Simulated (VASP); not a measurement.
# ZnCr2S4 (Kalininite): magnetic orders, part 2 of 3

Wanted: the lowest of several collinear orders of ZnCr2S4 (Kalininite). The start is a cell from a database of measured crystal structures.

VASP 6.6.1, plane waves and PAW; the level of theory is named at each step.

Still holding for the runs below: The magnetic state follows from one typed start and may not be the lowest.

So far: The structure; Magnetic order, start order ferro.

### Step 2. Magnetic order, start order ferro (continued)

Level of this step: PBE, DFT+U (Cr d 3.5 eV), spin-polarised, from parallel moments; plane waves and PAW (Zn, Cr_pv, S) (VASP).

Spin density in the ac plane at fractional y = 0.384, with atoms of S within 0.2 Å of it.

Ten even steps from '_' (-4.61 × 1e-2 e/Å³) to '@' (3.22 × 1e-2 e/Å³), each cell a mean:
```
==++++++==++**++====++++++==::__::..__--
==++++++==--==**----==++++++--__::==..__
--++****++::::**++..--++****++::::**==..
==**####**==..::==..::++######++--::::::
--**##@@%%**--______..==##%%%%##++::____
--++##@@@@%%**==::::--==##@@@@%%##++--::
==++**%%@@%%##**++++++++**##@@%%##**++==
++++****####********##******######**++++
++++++++++++====++##%%##**++====++++++++
++++++++==::..::--++##%%##++--..::--==++
++++++++==::..____::++##**++::__....--==
++++++++++==--++--__--++**++::__==++--==
********++++**##++__::==****==__::****++
****************--....==**##**--..::==**
**************++==::::++##%%%%**==::--++
++************++++====++##@@@@%%**++====
++++************++++++++**%%@@@@##**++++
++++++**********++++++++****######**++++
++++++++********++++++++++++++****++++++
++++++++++******++++++++++==----==--====
```
Columns run along a (7.1 Å), rows up along c (7.1 Å). Atoms in or near the plane, at fractional coordinates: S at (0.38, 0.38), S at (0.38, 0.85), S at (0.87, 0.87), S at (0.85, 0.38).

Valence density in the ac plane at fractional y = 0.384, with atoms of S within 0.2 Å of it. It is the smooth field of the valence electrons, not physical close to the nuclei.

Ten even steps from '0' (0.0 e/Å³) to '9' (1.1 e/Å³), each cell a mean:
```
00013799620001489973
20013897862001387487
51002782395100278249
62101496397310148879
62100258998310014788
32100124665310001234
10000011222110000011
00001111111111111000
00002332110011333100
00013687420012587520
00013899852112699962
20012782584112693386
31112594297211486279
52222379898311259899
42344335786310124787
22258422233210001233
10125421111000000011
00012321000000111000
00002221000000222100
00012453200001366520
```
Columns run along a (7.1 Å), rows up along c (7.1 Å). Atoms in or near the plane, at fractional coordinates: S at (0.38, 0.38), S at (0.38, 0.85), S at (0.87, 0.87), S at (0.85, 0.38).

The largest moment at the end is 3.11 μB, and the moments of the cell sum to 12.00 μB.

### Step 3. Magnetic order, start order antiferro

This step: PBE, DFT+U (Cr d 3.5 eV), spin-polarised, from moments of both signs; plane waves and PAW (Zn, Cr_pv, S) (VASP 6.6.1).

Input file INCAR:

```
SYSTEM = ZnCr2S4
PREC = Normal
ENCUT = 350
EDIFF = 1E-06
NELM = 150
ISMEAR = -1
SIGMA = 0.1
LREAL = .FALSE.
ALGO = Normal
GGA = PE
NBANDS = 77
ISPIN = 2
MAGMOM = 0 0 3 3 -3 -3 0 0 0 0 0 0 0 0
LDAU = .TRUE.
LDAUTYPE = 2
LDAUL = -1 2 -1
LDAUU = 0 3.5 0
LDAUJ = 0 0 0
LDAUPRINT = 1
LASPH = .TRUE.
LMAXMIX = 4
LORBIT = 11
LWAVE = .FALSE.
LCHARG = .TRUE.
KPAR = 4
AMIX = 0.2
BMIX = 1E-04
AMIX_MAG = 0.8
BMIX_MAG = 1E-04
```

Input file POSCAR:

```
ZnCr2S4
1.0
    0.0000000000      4.9930000000      4.9930000000
    4.9930000000      0.0000000000      4.9930000000
    4.9930000000      4.9930000000      0.0000000000
Zn Cr S
2 4 8
Direct
    0.0000000000      0.0000000000      0.0000000000
    0.2500000000      0.2500000000      0.2500000000
    0.6250000000      0.6250000000      0.6250000000
    0.1250000000      0.6250000000      0.6250000000
    0.6250000000      0.6250000000      0.1250000000
    0.6250000000      0.1250000000      0.6250000000
    0.3842000000      0.3842000000      0.3842000000
    0.4026000000      0.8658000000      0.8658000000
    0.3842000000      0.3842000000      0.8474000000
    0.8658000000      0.4026000000      0.8658000000
    0.8474000000      0.3842000000      0.3842000000
    0.8658000000      0.8658000000      0.8658000000
    0.3842000000      0.8474000000      0.3842000000
    0.8658000000      0.8658000000      0.4026000000
```

Input file KPOINTS:

```
Automatic mesh
0
Gamma
4 4 4
0 0 0
```

PAW data sets: Zn, Cr_pv and S (PBE family, release 64).

Command:

```console
> mpirun -np 4 vasp_std
```

What it wrote:

```text
[... set-up lines as in an earlier step ...]
 entering main loop
       N       E                     dE             d eps       ncg     rms          rms(c)
DAV:   1     0.112381626882E+04    0.11238E+04   -0.47716E+04  4316   0.127E+03
DAV:   2     0.809140366718E+02   -0.10429E+04   -0.99651E+03  4020   0.395E+02
DAV:   3    -0.696125155316E+02   -0.15053E+03   -0.14335E+03  4804   0.145E+02
DAV:   4    -0.788824747985E+02   -0.92700E+01   -0.91806E+01  4784   0.352E+01
DAV:   5    -0.791165858529E+02   -0.23411E+00   -0.23369E+00  4896   0.594E+00    0.309E+01
DAV:   6    -0.746259586553E+02    0.44906E+01   -0.35336E+01  5422   0.362E+01    0.195E+01
DAV:   7    -0.750944083035E+02   -0.46845E+00   -0.49171E+00  5684   0.174E+01    0.154E+01
DAV:   8    -0.751906026505E+02   -0.96194E-01   -0.25018E+00  5415   0.844E+00    0.102E+01
DAV:   9    -0.753531871455E+02   -0.16258E+00   -0.12670E+00  5219   0.886E+00    0.327E+00
DAV:  10    -0.753670470924E+02   -0.13860E-01   -0.53004E-02  5072   0.261E+00    0.152E+00
DAV:  11    -0.753625102846E+02    0.45368E-02   -0.34073E-02  5161   0.187E+00    0.665E-01
DAV:  12    -0.753623216759E+02    0.18861E-03   -0.12329E-02  4760   0.542E-01    0.480E-01
DAV:  13    -0.753625951564E+02   -0.27348E-03   -0.22907E-03  5569   0.223E-01    0.212E-01
DAV:  14    -0.753627549349E+02   -0.15978E-03   -0.31459E-04  5856   0.905E-02    0.166E-01
DAV:  15    -0.753628722152E+02   -0.11728E-03   -0.15784E-04  5371   0.842E-02    0.552E-02
DAV:  16    -0.753628930744E+02   -0.20859E-04   -0.50097E-05  4680   0.314E-02    0.201E-02
DAV:  17    -0.753628945253E+02   -0.14508E-05   -0.74926E-06  4795   0.102E-02    0.163E-02
DAV:  18    -0.753628943791E+02    0.14622E-06   -0.31587E-07  2811   0.375E-03
   1 F= -.75362894E+02 E0= -.75362613E+02  d E =-.563157E-03  mag=     0.0000
```

It took 86 s on 4 MPI ranks of AMD EPYC 7R43, shared host; peak memory 1.2 GiB; 5.5 min of CPU time.

From OUTCAR (step 3):

```text
 Found     13 irreducible k-points:

   k-points           NKPTS =     13   k-points in BZ     NKDIM =     13   number of bands    NBANDS=     77

   NELECT =     120.0000    total number of electrons

atom =   3  type =  2  l = 2

 onsite density matrix

spin component  1

  0.9142 -0.0030 -0.0043 -0.0037 -0.0019
 -0.0030  0.9134  0.0058 -0.0030 -0.0101
 -0.0043  0.0058  0.3791  0.0038 -0.0081
 -0.0037 -0.0030  0.0038  0.9142  0.0028
 -0.0019 -0.0101 -0.0081  0.0028  0.3885

spin component  2

  0.0303 -0.0006  0.0021 -0.0002 -0.0004
 -0.0006  0.0337 -0.0002 -0.0006  0.0004
  0.0021 -0.0002  0.2175 -0.0007  0.0041
 -0.0002 -0.0006 -0.0007  0.0303 -0.0020
 -0.0004  0.0004  0.0041 -0.0020  0.2128

 occupancies and eigenvectors

  o =  0.0299  v =  0.0000  0.0000  0.0000  0.0000  0.0000  0.6880  0.2310 -0.0050  0.6880  0.0087      0.0000  0.0000  0.0000  0.0000  0.0000  0.0000  0.0000  0.0000  0.0000  0.0000
  o =  0.0305  v =  0.0000  0.0000  0.0000  0.0000  0.0000  0.7071  0.0000 -0.0105 -0.7071 -0.0061      0.0000  0.0000  0.0000  0.0000  0.0000  0.0000  0.0000  0.0000  0.0000  0.0000
  o =  0.0339  v =  0.0000  0.0000  0.0000  0.0000  0.0000  0.1633 -0.9730 -0.0025  0.1633  0.0044      0.0000  0.0000  0.0000  0.0000  0.0000  0.0000  0.0000  0.0000  0.0000  0.0000
  o =  0.2105  v =  0.0000  0.0000  0.0000  0.0000  0.0000 -0.0077  0.0026 -0.5000 -0.0077  0.8660      0.0000  0.0000  0.0000  0.0000  0.0000  0.0000  0.0000  0.0000  0.0000  0.0000
  o =  0.2199  v =  0.0000  0.0000  0.0000  0.0000  0.0000  0.0086  0.0000  0.8660 -0.0086  0.5000      0.0000  0.0000  0.0000  0.0000  0.0000  0.0000  0.0000  0.0000  0.0000  0.0000
  o =  0.3744  v = -0.0086  0.0000 -0.8660  0.0086 -0.5000  0.0000  0.0000  0.0000  0.0000  0.0000      0.0000  0.0000  0.0000  0.0000  0.0000  0.0000  0.0000  0.0000  0.0000  0.0000
  o =  0.3929  v =  0.0009 -0.0223  0.4999  0.0009 -0.8658  0.0000  0.0000  0.0000  0.0000  0.0000      0.0000  0.0000  0.0000  0.0000  0.0000  0.0000  0.0000  0.0000  0.0000  0.0000
  o =  0.9075  v = -0.5803 -0.5713 -0.0059 -0.5803  0.0102  0.0000  0.0000  0.0000  0.0000  0.0000      0.0000  0.0000  0.0000  0.0000  0.0000  0.0000  0.0000  0.0000  0.0000  0.0000
  o =  0.9167  v = -0.4041  0.8204  0.0095 -0.4041 -0.0165  0.0000  0.0000  0.0000  0.0000  0.0000      0.0000  0.0000  0.0000  0.0000  0.0000  0.0000  0.0000  0.0000  0.0000  0.0000
  o =  0.9179  v =  0.7071  0.0000 -0.0105 -0.7071 -0.0061  0.0000  0.0000  0.0000  0.0000  0.0000      0.0000  0.0000  0.0000  0.0000  0.0000  0.0000  0.0000  0.0000  0.0000  0.0000

atom =   4  type =  2  l = 2

 onsite density matrix

spin component  1

  0.9142  0.0030  0.0043 -0.0037  0.0019
  0.0030  0.9134  0.0058  0.0030 -0.0101
  0.0043  0.0058  0.3791 -0.0038 -0.0081
 -0.0037  0.0030 -0.0038  0.9142 -0.0028
  0.0019 -0.0101 -0.0081 -0.0028  0.3885

spin component  2

  0.0303  0.0006 -0.0021 -0.0002  0.0004
  0.0006  0.0337 -0.0002  0.0006  0.0004
 -0.0021 -0.0002  0.2175  0.0007  0.0041
 -0.0002  0.0006  0.0007  0.0303  0.0020
  0.0004  0.0004  0.0041  0.0020  0.2128

 occupancies and eigenvectors

  o =  0.0299  v =  0.0000  0.0000  0.0000  0.0000  0.0000 -0.6880  0.2310 -0.0050 -0.6880  0.0087      0.0000  0.0000  0.0000  0.0000  0.0000  0.0000  0.0000  0.0000  0.0000  0.0000
  o =  0.0305  v =  0.0000  0.0000  0.0000  0.0000  0.0000 -0.7071 -0.0000 -0.0105  0.7071 -0.0061      0.0000  0.0000  0.0000  0.0000  0.0000  0.0000  0.0000  0.0000  0.0000  0.0000
  o =  0.0339  v =  0.0000  0.0000  0.0000  0.0000  0.0000 -0.1633 -0.9730 -0.0025 -0.1633  0.0044      0.0000  0.0000  0.0000  0.0000  0.0000  0.0000  0.0000  0.0000  0.0000  0.0000
  o =  0.2105  v =  0.0000  0.0000  0.0000  0.0000  0.0000  0.0077  0.0026 -0.5000  0.0077  0.8660      0.0000  0.0000  0.0000  0.0000  0.0000  0.0000  0.0000  0.0000  0.0000  0.0000
  o =  0.2199  v =  0.0000  0.0000  0.0000  0.0000  0.0000 -0.0086  0.0000  0.8660  0.0086  0.5000      0.0000  0.0000  0.0000  0.0000  0.0000  0.0000  0.0000  0.0000  0.0000  0.0000
  o =  0.3744  v = -0.0086 -0.0000  0.8660  0.0086  0.5000  0.0000  0.0000  0.0000  0.0000  0.0000      0.0000  0.0000  0.0000  0.0000  0.0000  0.0000  0.0000  0.0000  0.0000  0.0000
  o =  0.3929  v =  0.0009  0.0223 -0.4999  0.0009  0.8658  0.0000  0.0000  0.0000  0.0000  0.0000      0.0000  0.0000  0.0000  0.0000  0.0000  0.0000  0.0000  0.0000  0.0000  0.0000
  o =  0.9075  v = -0.5803  0.5713  0.0059 -0.5803 -0.0102  0.0000  0.0000  0.0000  0.0000  0.0000      0.0000  0.0000  0.0000  0.0000  0.0000  0.0000  0.0000  0.0000  0.0000  0.0000
  o =  0.9167  v =  0.4041  0.8204  0.0095  0.4041 -0.0165  0.0000  0.0000  0.0000  0.0000  0.0000      0.0000  0.0000  0.0000  0.0000  0.0000  0.0000  0.0000  0.0000  0.0000  0.0000
  o =  0.9179  v =  0.7071 -0.0000  0.0105 -0.7071  0.0061  0.0000  0.0000  0.0000  0.0000  0.0000      0.0000  0.0000  0.0000  0.0000  0.0000  0.0000  0.0000  0.0000  0.0000  0.0000

atom =   5  type =  2  l = 2

 onsite density matrix

spin component  1

  0.0303  0.0006  0.0021  0.0002 -0.0004
  0.0006  0.0337  0.0002 -0.0006 -0.0004
  0.0021  0.0002  0.2175  0.0007  0.0041
  0.0002 -0.0006  0.0007  0.0303  0.0020
 -0.0004 -0.0004  0.0041  0.0020  0.2128

spin component  2

  0.9142  0.0030 -0.0043  0.0037 -0.0019
  0.0030  0.9134 -0.0058 -0.0030  0.0101
 -0.0043 -0.0058  0.3791 -0.0038 -0.0081
[...]
o =  0.3744  v =  0.0000  0.0000  0.0000  0.0000  0.0000 -0.0086  0.0000  0.8660 -0.0086  0.5000      0.0000  0.0000  0.0000  0.0000  0.0000  0.0000  0.0000  0.0000  0.0000  0.0000
  o =  0.3929  v =  0.0000  0.0000  0.0000  0.0000  0.0000  0.0009 -0.0223 -0.4999 -0.0009  0.8658      0.0000  0.0000  0.0000  0.0000  0.0000  0.0000  0.0000  0.0000  0.0000  0.0000
  o =  0.9075  v =  0.0000  0.0000  0.0000  0.0000  0.0000 -0.5803 -0.5713  0.0059  0.5803 -0.0102      0.0000  0.0000  0.0000  0.0000  0.0000  0.0000  0.0000  0.0000  0.0000  0.0000
  o =  0.9167  v =  0.0000  0.0000  0.0000  0.0000  0.0000  0.4041 -0.8204  0.0095 -0.4041 -0.0165      0.0000  0.0000  0.0000  0.0000  0.0000  0.0000  0.0000  0.0000  0.0000  0.0000
  o =  0.9179  v =  0.0000  0.0000  0.0000  0.0000  0.0000  0.7071  0.0000  0.0105  0.7071  0.0061      0.0000  0.0000  0.0000  0.0000  0.0000  0.0000  0.0000  0.0000  0.0000  0.0000

 E-fermi :   5.4462

 spin component 1
 k-point     1 :       0.0000    0.0000    0.0000
  band No.  band energies     occupation
    ...
     56       3.3180      1.00000
     57       3.4953      1.00000
     58       4.7679      0.99887
     59       4.7698      0.99885
     60       4.7721      0.99882
     61       6.6697      0.00000
     62       6.9082      0.00000
     63       7.0720      0.00000
     64       7.1788      0.00000
     65       7.4109      0.00000
    ...

 k-point     2 :       0.2500    0.0000    0.0000
  band No.  band energies     occupation
    ...
     56       3.4609      1.00000
     57       3.4613      1.00000
     58       3.8732      1.00000
     59       4.6517      0.99965
     60       4.6846      0.99951
     61       6.7800      0.00000
     62       6.8767      0.00000
     63       7.0777      0.00000
     64       7.1362      0.00000
     65       7.1919      0.00000
    ...

 k-point     3 :       0.5000    0.0000    0.0000
  band No.  band energies     occupation
    ...
     56       3.5801      1.00000
     57       3.6174      1.00000
     58       3.8938      1.00000
     59       4.4009      0.99997
     60       4.4090      0.99997
     61       6.6900      0.00000
     62       6.8028      0.00000
     63       6.9244      0.00000
     64       6.9753      0.00000
     65       7.4451      0.00000
    ...

 k-point     4 :       0.2500    0.2500    0.0000
  band No.  band energies     occupation
    ...
     56       3.4175      1.00000
     57       3.4398      1.00000
     58       3.8809      1.00000
     59       4.4909      0.99993
     60       4.4975      0.99992
     61       6.5677      0.00001
     62       6.5779      0.00001
     63       7.1885      0.00000
     64       7.3214      0.00000
     65       7.3922      0.00000
    ...

  Total        6.4768513      6.2535884      6.2535884      0.0000000      0.0000000      0.0000000
  in kB       41.6830809     40.2462279     40.2462279      0.0000000      0.0000000      0.0000000
  external PRESSURE =      40.7251789 kB  Pullay stress =       0.0000000 kB

 POSITION                                       TOTAL-FORCE (eV/Angst)
 -----------------------------------------------------------------------------------
      0.00000      0.00000      0.00000        -0.000000     -0.000000     -0.000000
      2.49650      2.49650      2.49650        -0.000000     -0.000000     -0.000000
      6.24125      6.24125      6.24125        -0.000000     -0.000000     -0.000000
      6.24125      3.74475      3.74475        -0.000000     -0.000000     -0.000000
      3.74475      3.74475      6.24125        -0.000000     -0.000000     -0.000000
      3.74475      6.24125      3.74475        -0.000000     -0.000000     -0.000000
      3.83662      3.83662      3.83662        -0.142077     -0.111533     -0.111533
      8.64588      6.33312      6.33312         0.142077     -0.111533     -0.111533
      6.14938      6.14938      3.83662         0.142077      0.111533     -0.111533
      6.33312      8.64588      6.33312        -0.142077      0.111533     -0.111533
      3.83662      6.14938      6.14938        -0.142077      0.111533      0.111533
      8.64588      8.64588      8.64588         0.142077      0.111533      0.111533
      6.14938      3.83662      6.14938         0.142077     -0.111533      0.111533
      6.33312      6.33312      8.64588        -0.142077     -0.111533      0.111533
 -----------------------------------------------------------------------------------
    total drift:                                0.000000      0.000000      0.000000

  FREE ENERGIE OF THE ION-ELECTRON SYSTEM (eV)
  ---------------------------------------------------
  free  energy   TOTEN  =       -75.3628943791 eV

  energy  without entropy=      -75.3623312221  energy(sigma->0) =      -75.36261280

 total charge
# of ion       s       p       d       tot
------------------------------------------
    1        0.523   0.484   9.791  10.798
    2        0.523   0.484   9.791  10.798
    3        0.289   6.292   4.008  10.589
    4        0.289   6.292   4.008  10.589
    5        0.289   6.292   4.008  10.589
    6        0.289   6.292   4.008  10.589
    7        1.322   2.452   0.000   3.774
    8        1.322   2.452   0.000   3.774
    9        1.322   2.452   0.000   3.774
   10        1.322   2.452   0.000   3.774
   11        1.322   2.452   0.000   3.774
   12        1.322   2.452   0.000   3.774
   13        1.322   2.452   0.000   3.774
   14        1.322   2.452   0.000   3.774
--------------------------------------------------
tot         12.777  45.753  35.615  94.145

 magnetization (x)
# of ion       s       p       d       tot
------------------------------------------
    1        0.000   0.000   0.000   0.000
    2        0.000   0.000   0.000   0.000
    3        0.026   0.031   2.977   3.035
    4        0.026   0.031   2.977   3.035
    5       -0.026  -0.031  -2.977  -3.035
    6       -0.026  -0.031  -2.977  -3.035
    7        0.003   0.030   0.000   0.033
    8        0.003   0.030   0.000   0.033
    9       -0.003  -0.030   0.000  -0.033
   10       -0.003  -0.030   0.000  -0.033
   11        0.003   0.030   0.000   0.033
   12        0.003   0.030   0.000   0.033
   13       -0.003  -0.030   0.000  -0.033
   14       -0.003  -0.030   0.000  -0.033
--------------------------------------------------
tot          0.000   0.000   0.000   0.000

[... 7 parts as in an earlier step ...]

[... 10 further parts left out ...]
```

This step gave:

| Quantity | Value |
| --- | --- |
| electronic cycles | 18 |
| free energy (TOTEN) | -75.3629 eV |
| energy at zero smearing | -75.3626 eV |
| Fermi energy | 5.446 eV |
| gap on the k-mesh | 1.342 eV |
| least direct gap on the k-mesh | 1.844 eV |

Spin moment in the PAW sphere by atom:

```csv
atom,spin moment in the PAW sphere (μB)
Zn1,0.00
Zn2,0.00
Cr3,3.04
Cr4,3.04
Cr5,-3.04
Cr6,-3.04
S7,0.03
S8,0.03
S9,-0.03
S10,-0.03
S11,0.03
S12,0.03
S13,-0.03
S14,-0.03
```

Force by atom:

```csv
atom,x (eV/Å),y (eV/Å),z (eV/Å),size
Zn1,0.000,0.000,0.000,0.000
Zn2,0.000,0.000,0.000,0.000
Cr3,0.000,0.000,0.000,0.000
Cr4,0.000,0.000,0.000,0.000
Cr5,0.000,0.000,0.000,0.000
Cr6,0.000,0.000,0.000,0.000
S7,-0.142,-0.112,-0.112,0.212
S8,0.142,-0.112,-0.112,0.212
S9,0.142,0.112,-0.112,0.212
S10,-0.142,0.112,-0.112,0.212
S11,-0.142,0.112,0.112,0.212
S12,0.142,0.112,0.112,0.212
S13,0.142,-0.112,0.112,0.212
S14,-0.142,-0.112,0.112,0.212
```

Spin density in the ac plane at fractional y = 0.384, with atoms of S within 0.2 Å of it.

Values in units of 1e-2 e/Å³, 11 rows by 16 columns, each cell a mean:
```
-0.8 -0.2 -0.4 -1.4 -1.4  1.2 -0.5 -2.1 -0.8 -0.2 -0.4 -1.3 -0.5  2.9  0.4 -1.9
-2.4 -0.2  0.5 -0.6 -3.4 -2.6 -0.2 -3.6 -2.4 -0.2  0.4 -0.6 -3.4 -2.7 -0.3 -3.8
-0.9  0.4  1.9  2.1  0.5 -0.5  0.9  0.8 -0.4  0.5  1.9  2.1  0.5 -0.8 -0.2 -0.4
 0.1  0.5  1.6  2.6  2.1  0.9  0.2 -0.1 -0.2  0.3  1.5  2.6  2.1  1.0  0.2  0.0
 0.0  0.1  0.2  0.3  0.1  0.0 -0.3 -1.1 -1.8 -1.3 -0.3  0.2  0.1  0.0  0.1  0.0
 0.0  0.0 -0.1 -0.6 -2.3 -2.7 -0.4  0.5 -0.9 -1.3 -0.4  0.5 -1.3 -2.8 -1.4 -0.3
 0.2  0.1  0.1  0.1 -0.2 -0.8  0.2  4.2  2.5  0.3  0.3  2.4  4.0  0.0 -0.8  0.2
 0.4  0.1  0.0  0.1  0.3  0.6  0.1  1.8  2.7  0.5 -0.9 -0.3  2.1  2.4  0.4  0.4
-0.1  0.0  0.0  0.0  0.0  0.0 -0.1 -0.1  0.1 -0.5 -2.0 -2.8 -1.6 -0.3  0.0 -0.1
-0.1  0.0  0.1  0.2  0.3  0.1  0.0 -0.1 -0.1 -0.3 -0.8 -1.4 -1.3 -0.8 -0.4 -0.1
-0.1 -0.1 -0.2  0.1  0.9  0.9  0.0 -0.2 -0.1 -0.1 -0.2  0.3  1.9  1.9  0.3 -0.2
```
Columns run along a (7.1 Å), rows up along c (7.1 Å). Atoms in or near the plane, at fractional coordinates: S at (0.38, 0.38), S at (0.38, 0.85), S at (0.87, 0.87), S at (0.85, 0.38).

(Continued in part 3 of 3.)

[Lines on the potential files, build, host, timing and source positions are cut from VASP's logs without a mark.]

[Logs are printed without paths, hosts, clocks, repeated set-up lines and the standing remarks that a program may print on its own settings, such as how far it seeks lower states.]

[Hosts, paths, dates, database ids (printed as entryN), source tags and the programs' standing remarks are cut or masked in the printed files.]

[Runs that stopped without an error message from VASP are left out.]

[In band tables of VASP the shares of atoms and orbitals are scaled to a sum of 1 inside the atoms' spheres.]
